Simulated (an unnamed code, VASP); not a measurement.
# CsPbCl3: VASP beside the unnamed code

One calculation is typed for both programs; each brings its own data sets. How far apart do they land? The cell is taken from a series of runs on this material, whose earlier steps may have relaxed, scaled, displaced or heated it; both programs get it as it stands.

Calculated with the unnamed code; plane waves, with VASP 6.6.1 beside it; PBEsol.

**1. The structure**

The structure is cubic, space group Pm-3m (No. 221). Conventional cell: a = 5.619 Å, b = 5.619 Å, c = 5.619 Å, α = 90.00°, β = 90.00°, γ = 90.00°. Nearest to Cs lie 12 Cl at 3.97 Å. Nearest to Pb lie 6 Cl at 2.81 Å. Nearest to Cl lie 2 Pb at 2.81 Å and 4 Cs at 3.97 Å. Farther neighbours and most contacts between anions are not listed.

Structure file:

```xyz
5
Lattice="5.6187 0.0000 0.0000 0.0000 5.6187 0.0000 0.0000 0.0000 5.6187" Properties=species:S:1:pos:R:3 pbc="T T T"
Cs    0.0000    0.0000    0.0000
Pb    2.8093    2.8093    2.8093
Cl    2.8093    2.8093    0.0000
Cl    0.0000    2.8093    2.8093
Cl    2.8093    0.0000    2.8093
```

**2. VASP: relaxation of cell and atoms, PBEsol, pair 1**

The relaxed volume is the usual yardstick between codes: in a stiff, nearly cubic crystal its relative difference is about their pressure difference at one cell divided by the bulk modulus.

Lines of VASP's logs that name or quote its potential files are left out.

File INCAR:

```
SYSTEM = CsPbCl3
PREC = Accurate
ENCUT = 500
EDIFF = 1E-07
NELM = 120
ISMEAR = 0
SIGMA = 0.01
LREAL = .FALSE.
ALGO = Normal
GGA = PS
NBANDS = 28
LORBIT = 11
LWAVE = .FALSE.
LCHARG = .FALSE.
ISIF = 3
IBRION = 2
NSW = 80
EDIFFG = -0.005
LASPH = .TRUE.
GGA_COMPAT = .FALSE.
NELMIN = 4
EFERMI = MIDGAP
KPAR = 2
```

File POSCAR:

```
CsPbCl3
1.0
    5.6186640000      0.0000000000      0.0000000000
    0.0000000000      5.6186640000      0.0000000000
    0.0000000000      0.0000000000      5.6186640000
Cs Pb Cl
1 1 3
Direct
    0.0000000000      0.0000000000      0.0000000000
    0.5000000000      0.5000000000      0.5000000000
    0.5000000000      0.5000000000      0.0000000000
    0.0000000000      0.5000000000      0.5000000000
    0.5000000000      0.0000000000      0.5000000000
```

File KPOINTS:

```
Automatic mesh
0
Gamma
6 6 6
0 0 0
```

Potentials, in the order of the species: Cs_sv, Pb_d and Cl (PBE family, release 64).

On the command line:

```bash
$ mpirun -np 2 vasp_std
```

Numbers of over 12 decimals in the logs are rounded to 6 here.

The log of the run:

```text
[banner, memory and clock lines left out]
running    2 mpi-ranks, on    1 nodes
 distrk:  each k-point on    1 cores,    2 groups
 distr:  one band on    1 cores,    1 groups

 POSCAR found type information on POSCAR CsPbCl
 POSCAR found :  3 types and       5 ions
|                                                                             |
|               ----> ADVICE to this user running VASP <----                  |
|                                                                             |
|     You enforced a specific xc type in the INCAR file but a different       |
|     [... a line on the potential file left out ...]
|     I HOPE YOU KNOW WHAT YOU ARE DOING!                                     |
|                                                                             |

 LDA part: xc-table for (Slater+PW92), standard interpolation
 POSCAR, INCAR and KPOINTS ok, starting setup
 FFT: planning ... GRIDC
 FFT: planning ... GRID_SOFT
 FFT: planning ... GRID
 WAVECAR not read
 entering main loop
       N       E                     dE             d eps       ncg     rms          rms(c)
DAV:   1     0.407719753167E+03    0.40772E+03   -0.18991E+04  1120   0.139E+03
DAV:   2     0.306962836698E+02   -0.37702E+03   -0.36186E+03  1364   0.325E+02
DAV:   3    -0.170978598301E+02   -0.47794E+02   -0.47460E+02  1368   0.125E+02
DAV:   4    -0.190429664796E+02   -0.19451E+01   -0.19398E+01  1512   0.313E+01
DAV:   5    -0.190900700736E+02   -0.47104E-01   -0.47069E-01  1528   0.415E+00    0.534E+00
DAV:   6    -0.184066680865E+02    0.68340E+00   -0.13488E+00  1508   0.129E+01    0.336E+00
DAV:   7    -0.183731410807E+02    0.33527E-01   -0.50718E-01  1656   0.437E+00    0.160E+00
DAV:   8    -0.183817404528E+02   -0.85994E-02   -0.65977E-02  1568   0.212E+00    0.255E-01
DAV:   9    -0.183812441249E+02    0.49633E-03   -0.13263E-02  1692   0.945E-01    0.126E-01
DAV:  10    -0.183816814562E+02   -0.43733E-03   -0.14072E-03  1360   0.244E-01    0.424E-02
DAV:  11    -0.183817561587E+02   -0.74702E-04   -0.15647E-04  1556   0.960E-02    0.991E-03
DAV:  12    -0.183817605911E+02   -0.44325E-05   -0.28486E-05  1504   0.617E-02    0.442E-03
DAV:  13    -0.183817605390E+02    0.52094E-07   -0.22349E-06  1608   0.141E-02    0.240E-03
DAV:  14    -0.183817606301E+02   -0.91082E-07   -0.68104E-07  1380   0.975E-03
   1 F= -.18381761E+02 E0= -.18381761E+02  d E =-.183818E+02
 curvature:   0.00 expect dE= 0.000E+00 dE for cont linesearch  0.000E+00
 trial: gam= 0.00000 g(F)=  0.000E+00 g(S)=  0.492E-04 ort = 0.000E+00 (trialstep = 0.100E+01)
 search vector abs. value=  0.492E-04
 bond charge predicted
       N       E                     dE             d eps       ncg     rms          rms(c)
DAV:   1    -0.183822932921E+02   -0.53275E-03   -0.13290E-02  1548   0.119E+00    0.127E-01
DAV:   2    -0.183818523375E+02    0.44095E-03   -0.93275E-04  1524   0.294E-01    0.414E-02
DAV:   3    -0.183817861302E+02    0.66207E-04   -0.25328E-04  1504   0.158E-01    0.200E-02
DAV:   4    -0.183817871361E+02   -0.10059E-05   -0.86277E-06  1716   0.235E-02    0.109E-02
DAV:   5    -0.183817888108E+02   -0.16748E-05   -0.17844E-06  1400   0.130E-02    0.301E-03
DAV:   6    -0.183817895106E+02   -0.69979E-06   -0.19541E-07  1068   0.339E-03    0.490E-04
DAV:   7    -0.183817895550E+02   -0.44366E-07   -0.20126E-08   804   0.153E-03
   2 F= -.18381790E+02 E0= -.18381790E+02  d E =-.289248E-04
 trial-energy change:   -0.000029  1 .order   -0.000029   -0.000049   -0.000008
 step:   1.2074(harm=  1.2074)  dis= 0.00000  next Energy=   -18.381790 (dE=-0.297E-04)
 reached required accuracy - stopping structural energy minimisation
```

Parts of OUTCAR (step 2):

```text
ion  position               nearest neighbor table
   1  0.000  0.000  0.000-
   2  0.500  0.500  0.500-   3 2.81   4 2.81   5 2.81   3 2.81   5 2.81   4 2.81
   3  0.500  0.500  0.000-   2 2.81   2 2.81
   4  0.000  0.500  0.500-   2 2.81   2 2.81
   5  0.500  0.000  0.500-   2 2.81   2 2.81

  LATTYP: Found a simple cubic cell.
 ALAT       =     5.6186640000

 Subroutine GETGRP returns: Found 48 space group operations
 (whereof 48 operations were pure point group operations)

The static configuration has the point symmetry O_h .

 Found     20 irreducible k-points:

   k-points           NKPTS =     20   k-points in BZ     NKDIM =     20   number of bands    NBANDS=     28

   dimension x,y,z NGX =    42 NGY =   42 NGZ =   42
   dimension x,y,z NGXF=    84 NGYF=   84 NGZF=   84

   ENCUT  =  500.0 eV  36.75 Ry    6.06 a.u.  10.24 10.24 10.24*2*pi/ulx,y,z

   NELECT =      44.0000    total number of electrons

 k-points in reciprocal lattice and weights: Automatic mesh
   0.00000000  0.00000000  0.00000000       0.005
   0.16666667  0.00000000  0.00000000       0.028
   0.33333333  0.00000000  0.00000000       0.028
   0.50000000  0.00000000  0.00000000       0.014
   0.16666667  0.16666667  0.00000000       0.056
   0.33333333  0.16666667  0.00000000       0.111
   0.50000000  0.16666667  0.00000000       0.056
   0.33333333  0.33333333  0.00000000       0.056
   0.50000000  0.33333333  0.00000000       0.056
[...]
0.50000000  0.50000000  0.33333333       0.028
   0.50000000  0.50000000  0.50000000       0.005

 average (electrostatic) potential at core
       1 -49.1684       2 -95.1652       3 -93.6148       4 -93.6148       5 -93.6148

 E-fermi :   2.5520

 k-point     1 :       0.0000    0.0000    0.0000
  band No.  band energies     occupation
    ...
     18      -0.9579      2.00000
     19      -0.9579      2.00000
     20      -0.8519      2.00000
     21      -0.8519      2.00000
     22      -0.8519      2.00000
     23       4.8733      0.00000
     24       5.8817      0.00000
     25       5.8817      0.00000
     26       6.7803      0.00000
     27       6.7803      0.00000
    ...

 k-point     2 :       0.1667    0.0000    0.0000
  band No.  band energies     occupation
    ...
     18      -0.9836      2.00000
     19      -0.9836      2.00000
     20      -0.8796      2.00000
     21      -0.8796      2.00000
     22      -0.8451      2.00000
     23       5.1324      0.00000
     24       6.0649      0.00000
     25       6.0778      0.00000
     26       6.8551      0.00000
     27       6.8551      0.00000
    ...

 k-point     3 :       0.3333    0.0000    0.0000
  band No.  band energies     occupation
    ...
     18      -1.0349      2.00000
     19      -1.0349      2.00000
     20      -0.9351      2.00000
     21      -0.9351      2.00000
     22      -0.5228      2.00000
     23       5.2906      0.00000
     24       5.9740      0.00000
     25       6.5300      0.00000
     26       6.6235      0.00000
     27       6.9038      0.00000
    ...

  Total       -0.0070826     -0.0070826     -0.0070826      0.0000000      0.0000000     -0.0000000
  in kB       -0.0640504     -0.0640504     -0.0640504      0.0000000      0.0000000     -0.0000000
  external PRESSURE =      -0.0640504 kB  Pullay stress =       0.0000000 kB

  energy-cutoff  :      500.00
  volume of cell :      177.17
      direct lattice vectors                 reciprocal lattice vectors
     5.616428474  0.000000000  0.000000000     0.178049094  0.000000000 -0.000000000
    -0.000000000  5.616428474 -0.000000000     0.000000000  0.178049094 -0.000000000
     0.000000000  0.000000000  5.616428474    -0.000000000  0.000000000  0.178049094

 POSITION                                       TOTAL-FORCE (eV/Angst)
 -----------------------------------------------------------------------------------
      0.00000      0.00000      0.00000        -0.000000     -0.000000      0.000000
      2.80821      2.80821      2.80821         0.000000      0.000000      0.000000
      2.80821      2.80821     -0.00000        -0.000000     -0.000000      0.000000
     -0.00000      2.80821      2.80821         0.000000     -0.000000      0.000000
      2.80821      0.00000      2.80821        -0.000000     -0.000000      0.000000
 -----------------------------------------------------------------------------------
    total drift:                                0.000000     -0.000000     -0.000000

  FREE ENERGIE OF THE ION-ELECTRON SYSTEM (eV)
  ---------------------------------------------------
  free  energy   TOTEN  =       -18.3817895550 eV

  energy  without entropy=      -18.3817895550  energy(sigma->0) =      -18.38178955

 reached required accuracy - stopping structural energy minimisation

 total charge
# of ion       s       p       d       tot
------------------------------------------
    1        1.841   4.701   0.011   6.553
    2        1.504   0.449   9.858  11.812
    3        1.590   3.498   0.000   5.089
    4        1.590   3.498   0.000   5.089
    5        1.590   3.498   0.000   5.089
--------------------------------------------------
tot          8.116  15.645   9.870  33.631

[... 3 further parts left out ...]
```

CONTCAR:

```
CsPbCl3
   1.00000000000000
     5.6164284742486146    0.0000000000000000    0.0000000000000000
    -0.0000000000000000    5.6164284742486146   -0.0000000000000000
     0.0000000000000000    0.0000000000000000    5.6164284742486146
  Cs              Pb              Cl
     1     1     3
Direct
     0.0000000000000000    0.0000000000000000    0.0000000000000000
     0.5000000000000000    0.5000000000000000    0.5000000000000000
     0.5000000000000000    0.5000000000000000    0.0000000000000000
     0.0000000000000000    0.5000000000000000    0.5000000000000000
     0.5000000000000000    0.0000000000000000    0.5000000000000000
```

**3. The unnamed code: relaxation of cell and atoms, PBEsol, pair 1**

The unnamed code runs on its PAW soft_1 files.

The same cell, functional and mesh now go to the unnamed code, which takes its cutoff from its data sets.

File input.yaml:

```yaml
crystal:
  lattice:
    - [5.6186639858, 0.0, 0.0]
    - [0.0, 5.6186639858, 0.0]
    - [0.0, 0.0, 5.6186639858]
  atoms:
    - { symbol: Cs, position: [0.0, 0.0, 0.0] }
    - { symbol: Pb, position: [0.5, 0.5, 0.5] }
    - { symbol: Cl, position: [0.5, 0.5, 0.0] }
    - { symbol: Cl, position: [0.0, 0.5, 0.5] }
    - { symbol: Cl, position: [0.5, 0.0, 0.5] }
kpoints:
  mp_grid: { grid: [6, 6, 6] }
hamiltonian:
  xc: pbesol
  pseudopotentials: { kind: paw, paw: { folder: soft_1 }, xc_functional: pbe }
scf:
  occupations: { method: fixed }
output:
  forces: true
  stress: true
  eigenvalues: true
  write_density: true
  write_potential: true
  elf: true
  volumetric_format: npy
relax:
  adjacent_minimum: "off"
  f_tol: 0.001
  max_steps: 60
  cell: { stress_tol: 0.01 }
```

On the command line:

```bash
$ dft run input.yaml --threads 4 --pin off --max-ram 10240MiB --backend cpu --events-out ev --progress --plain --runs-dir out
```

The log of the run:

```text
Engine: dft, aarch64-unknown-linux-gnu
Pseudopotentials: kind: paw
Pseudopotential: Cs, paw, valence charge 9, recommended cutoff 420 eV (normal), soft_1/Cs.paw
Pseudopotential: Pb, paw, valence charge 14, recommended cutoff 420 eV (normal), soft_1/Pb.paw
Pseudopotential: Cl, paw, valence charge 7, recommended cutoff 420 eV (normal), soft_1/Cl.paw
Functional definition: PBEsol
  exchange = pbesol_x
  correlation = pbesol_c
Crystal: 5 atoms, lattice volume = 177.378 Å³
Basis set: ecut = 420 eV, 3431 PW (Γ), exchange–correlation on 80×80×80 points (8 copies of the dense FFT grid, shifted against one another)
Bands: 27, of which v1, the nominal top of the filled ones, is band 22 counted from 1 (21 counted from 0)
Symmetry: 48 space group operations
Space group: Pm-3m (ITA 221), of the structure as read, at distance tolerance 5.6e-5 Å
k-points: 20 of 216
Non-local potential: Cs, projectors of the file, l = 0: 3, l = 1: 2, l = 2: 2, l = 3: 2
Non-local potential: Pb, projectors of the file, l = 0: 2, l = 1: 2, l = 2: 2, l = 3: 1
Non-local potential: Cl, projectors of the file, l = 0: 2, l = 1: 2, l = 2: 1
PAW form: soft (Blöchl's): semilocal exchange-correlation on the pseudo side does not see the compensation charge
PAW frozen core: Cs, regenerated for the run's functional, and the local potential with it (the file was generated under x = pbe(κ = 0.804, μ = 0.219515), c = pbe(β = 0.066725))
PAW frozen core: Pb, regenerated for the run's functional, and the local potential with it (the file was generated under x = pbe(κ = 0.804, μ = 0.219515), c = pbe(β = 0.066725))
PAW frozen core: Cl, regenerated for the run's functional, and the local potential with it (the file was generated under x = pbe(κ = 0.804, μ = 0.219515), c = pbe(β = 0.066725))
PAW one-centre angular grid: Cs, 194 points (default); XC on 64 Gauss nodes
PAW one-centre angular grid: Pb, 590 points (default); XC on 64 Gauss nodes
PAW one-centre angular grid: Cl, 110 points (default); XC on 64 Gauss nodes
Initial density: superposition of atomic densities (chi_scale 0.1, normalization cell, long waves kept (reshape's long-wave potential 0.01 eV rms))
Initial wavefunctions: pseudopotential atomic-orbital guess
Functional: x = pbesol(κ = 0.804, μ = 0.123457), c = pbesol(β = 0.046)
SCF iter   1: F=—  HF=-20534.055212 eV  |F-HF|=—  |Δ(HF+E_count)|=         —  Δρ=2.39e-2  dr2=2.20e0  ethr=3.10e-3  ⟨swp⟩=5.0  Hψ=2271  notcnv=0  defer=37
preconditioner: auto → Resta (q_TF=auto, 2.163 Å⁻¹)  ε∞=3.0  [insulator: Δε(μ)=1.496 eV  Ē_g=12.629 eV  n_scr=26 (ndim 8)  ℏωp=18.1 eV  f_vac=0.014  ε∞_Penn≈3.0]
SCF iter   2: F=—  HF=-20533.315334 eV  |F-HF|=—  |Δ(HF+E_count)|=   7.40e-1  Δρ=1.08e-2  dr2=6.67e-1  ethr=3.10e-3  ⟨swp⟩=3.7  Hψ=1243  notcnv=0  defer=43
SCF iter   3: F=—  HF=-20532.997271 eV  |F-HF|=—  |Δ(HF+E_count)|=   3.18e-1  Δρ=3.19e-3  dr2=5.22e-2  ethr=1.52e-3  ⟨swp⟩=3.6  Hψ=1228  notcnv=0  defer=53
SCF iter   4: F=—  HF=-20532.979088 eV  |F-HF|=—  |Δ(HF+E_count)|=   1.82e-2  Δρ=1.14e-3  dr2=3.30e-3  ethr=1.19e-4  ⟨swp⟩=3.0  Hψ=1032  notcnv=0  defer=53
SCF iter   5: F=—  HF=-20532.980235 eV  |F-HF|=—  |Δ(HF+E_count)|=   1.15e-3  Δρ=2.00e-4  dr2=7.56e-5  ethr=7.50e-6  ⟨swp⟩=3.0  Hψ=900  notcnv=0  defer=57
SCF iter   6: F=—  HF=-20532.980383 eV  |F-HF|=—  |Δ(HF+E_count)|=   1.48e-4  Δρ=2.56e-5  dr2=1.16e-6  ethr=1.72e-7  ⟨swp⟩=2.0  Hψ=974  notcnv=0  defer=57
SCF iter   7: F=-20532.980386 eV  HF=-20532.980386 eV  |F-HF|=3.24e-9  |Δ(HF+E_count)|=   2.23e-6  Δρ=7.20e-6  dr2=6.76e-8  ethr=2.27e-10  ⟨swp⟩=19.6  Hψ=5651  notcnv=0
SCF 1 converged in 7 iterations: F = -20532.980386 eV  dr2 = 6.76e-8
  Residual-converged pass: ⟨swp⟩=1.0  Hψ=620  notcnv=0  max |occ|·‖R‖ = 7.0e-9 eV (tolerance 1.0e-8 eV)  dr2=6.76e-8  dr2_onsite=3.46e-8  max |Δocc| = 0.0e0
  greatest PAW one-centre occupation: 0.982 electrons in one spin orbital (limit 2), on the Pb atom at site 1 (counted from 0), in its partial waves of l = 2
relax step   1: F+E_penalty+E_count = -20532.98038557 eV  Δ(F+E_penalty+E_count) = +0.000e0 eV  max|allowed force component| = 1.283e-29 eV/Å  Δτ_max = 0.0000 Å  P = +0.001 GPa  Ω = 177.378 Å³  (7 SCF iters, dr2 threshold 1.00e-7 eV, accepted)
Initial density: handed on by an earlier stage of this run
Initial wavefunctions: pseudopotential atomic-orbital guess (no wavefunctions were taken with the density)
iter 1 solved again at ethr=1.35e-7 eV; its pass at ethr=3.10e-3 eV (dr2=5.92e-5 eV) is discarded
SCF iter   1: F=—  HF=-20532.980350 eV  |F-HF|=—  |Δ(HF+E_count)|=         —  Δρ=7.14e-6  dr2=6.60e-8  ethr=1.35e-7  ⟨swp⟩=4.0  Hψ=3986  notcnv=0  defer=57
preconditioner: auto → Resta (q_TF=auto, 2.163 Å⁻¹)  ε∞=2.9  [insulator: Δε(μ)=1.843 eV  Ē_g=13.123 eV  n_scr=26 (ndim 8)  ℏωp=18.1 eV  f_vac=0.061  ε∞_Penn≈2.9]
SCF iter   2: F=—  HF=-20532.980386 eV  |F-HF|=—  |Δ(HF+E_count)|=   3.52e-5  Δρ=2.81e-6  dr2=1.08e-8  ethr=1.50e-10  ⟨swp⟩=2.6  Hψ=1045  notcnv=0  defer=54
SCF iter   3: F=—  HF=-20532.980386 eV  |F-HF|=—  |Δ(HF+E_count)|=   2.10e-8  Δρ=8.69e-7  dr2=1.46e-9  ethr=2.46e-11  ⟨swp⟩=2.0  Hψ=940  notcnv=0  defer=54
SCF iter   4: F=—  HF=-20532.980386 eV  |F-HF|=—  |Δ(HF+E_count)|=   4.57e-9  Δρ=9.22e-8  dr2=1.78e-11  ethr=3.31e-12  ⟨swp⟩=2.0  Hψ=840  notcnv=0  defer=54
SCF iter   5: F=—  HF=-20532.980386 eV  |F-HF|=—  |Δ(HF+E_count)|=  1.82e-11  Δρ=3.45e-8  dr2=2.24e-12  ethr=1.00e-12  ⟨swp⟩=15.2  Hψ=3928  notcnv=0
SCF iter   6: F=-20532.980386 eV  HF=-20532.980386 eV  |F-HF|=3.64e-12  |Δ(HF+E_count)|=  1.46e-11  Δρ=1.10e-8  dr2=3.35e-13  ethr=1.00e-12  ⟨swp⟩=5.8  Hψ=2221  notcnv=0
SCF 2 converged in 6 iterations: F = -20532.980386 eV  dr2 = 3.35e-13
relax step   2: F+E_penalty+E_count = -20532.98038560 eV  Δ(F+E_penalty+E_count) = -3.247e-8 eV  max|allowed force component| = 1.386e-29 eV/Å  Δτ_max = 0.0000 Å  P = +0.001 GPa  Ω = 177.378 Å³  stress off target by 1.27e-3 GPa  SCF on the basis re-selected at this cell (its energy is not comparable with the rows above)  (6 SCF iters)
basis re-selected at this cell: Δ(F+E_penalty+E_count) = -3.247e-8 eV, ΔP = -0.000 GPa vs the last step (what re-selecting the basis moved, of the pressure what is left beyond the Pulay correction that the steps carried, after the strain that the cell walked since its last selection, with what the two solves' SCF thresholds leave and, on support functions, any second-order correction that the steps lacked; it is no m [...]
SCF converged after 6 iterations
Free energy (F): -20532.980386 eV
Harris-Foulkes:  -20532.980386 eV  (|F-HF|=3.64e-12)
Internal energy: -20532.980386 eV  (E = F + TS)
E sigma→0 (E₀):  -20532.980386 eV
Fermi energy:    3.940287 eV
--- Per-component energies (eV) ---
  E_band       = -238.660322
  E_kinetic    = 892.679163
  E_local      = -2617.071937  (includes V_loc(G=0)·N_el)
  E_nonlocal   = 426.039936
  E_hartree    = 983.309005
  E_xc         = -702.557758
  E_vxc        = -624.686489  (∫ρ·V_xc dr)
  E_paw        = -17141.409839  (= ΣΔE_a)
  E_vpaw       = -282.239318  (= ΣTr[D̂ρ^β])
  E_aug_tail   = 0.000328  (compensation charges beyond the density's cutoff)
  E_ewald      = -2374.410915
  E_core_change = 0.441631  (= ΣΔE_core)
  E_smearing   = -0.000000  (= −TS)
  E_closure    = 0.000000  (closes the sum)
  Σ components = -20532.980386   (vs F -20532.980386, Δ=0.00e0)
--- Forces (eV/Å), atoms counted from 1 ---
  atom   1  Cs    -0.00000000     0.00000000     0.00000000
  atom   2  Pb     0.00000000     0.00000000    -0.00000000
  atom   3  Cl    -0.00000000     0.00000000     0.00000000
  atom   4  Cl     0.00000000     0.00000000     0.00000000
  atom   5  Cl    -0.00000000    -0.00000000     0.00000000
  max |Σ_I F_I| component: 1.63e-29 eV/Å
--- Stress (GPa, compression-positive) ---
        0.001270      -0.000000       0.000000
        0.000000       0.001270       0.000000
        0.000000       0.000000       0.001270
  P = ⅓ Tr σ = 0.0013 GPa (0.013 kbar)
--- Band table (eV; the first three rows and the last of 20) ---
  k-point 0: bands = [... 18 lower, 1.3645, 1.4699, 1.4699, 1.4699, 7.1922, 8.2006, 8.2006, 9.0864, ... 1 higher]
  k-point 1: bands = [... 18 lower, 1.3392, 1.4424, 1.4424, 1.4759, 7.4507, 8.3819, 8.3955, 9.1605, ... 1 higher]
  k-point 2: bands = [... 18 lower, 1.2881, 1.3877, 1.3877, 1.7926, 7.6032, 8.2851, 8.8466, 8.9344, ... 1 higher]
  k-point 19: bands = [... 18 lower, 1.7948, 1.7948, 1.7948, 3.9403, 5.7834, 5.7834, 5.7834, 8.9586, ... 1 higher]
--- Relaxed structure (1 steps of the walk, 1 accepted, 1 SCFs on fresh bases) ---
  F+E_penalty+E_count = -20532.98038560 eV   max|allowed force component| = 1.386e-29 eV/Å   (the final SCF, on the basis selected at the relaxed cell)
  cell:  # Å, volume = 177.3778 Å³
    - [5.6186639858, 0.0, 0.0]
    - [0.0, 5.6186639858, 0.0]
    - [0.0, 0.0, 5.6186639858]
  atoms:
    - { symbol: Cs, position: [0.0, 0.0, 0.0] }
    - { symbol: Pb, position: [0.5, 0.5, 0.5] }
    - { symbol: Cl, position: [0.5, 0.5, 0.0] }
    - { symbol: Cl, position: [0.0, 0.5, 0.5] }
    - { symbol: Cl, position: [0.5, 0.0, 0.5] }
```

It took 4.8 s on 4 threads of Arm Neoverse V1, shared host; peak memory 0.53 GiB.

(Continued in part 2 of 2.)

[Lines on the potential files, build, host, timing and source positions are cut from VASP's logs without a mark.]

[Logs are printed without paths, hosts, clocks, repeated set-up lines and the standing remarks that a program may print on its own settings, such as how far it seeks lower states.]

[Hosts, paths, dates, database ids (printed as entryN), source tags and the programs' standing remarks are cut or masked in the printed files.]

[VASP runs that did not converge can be left out without a line of their own.]
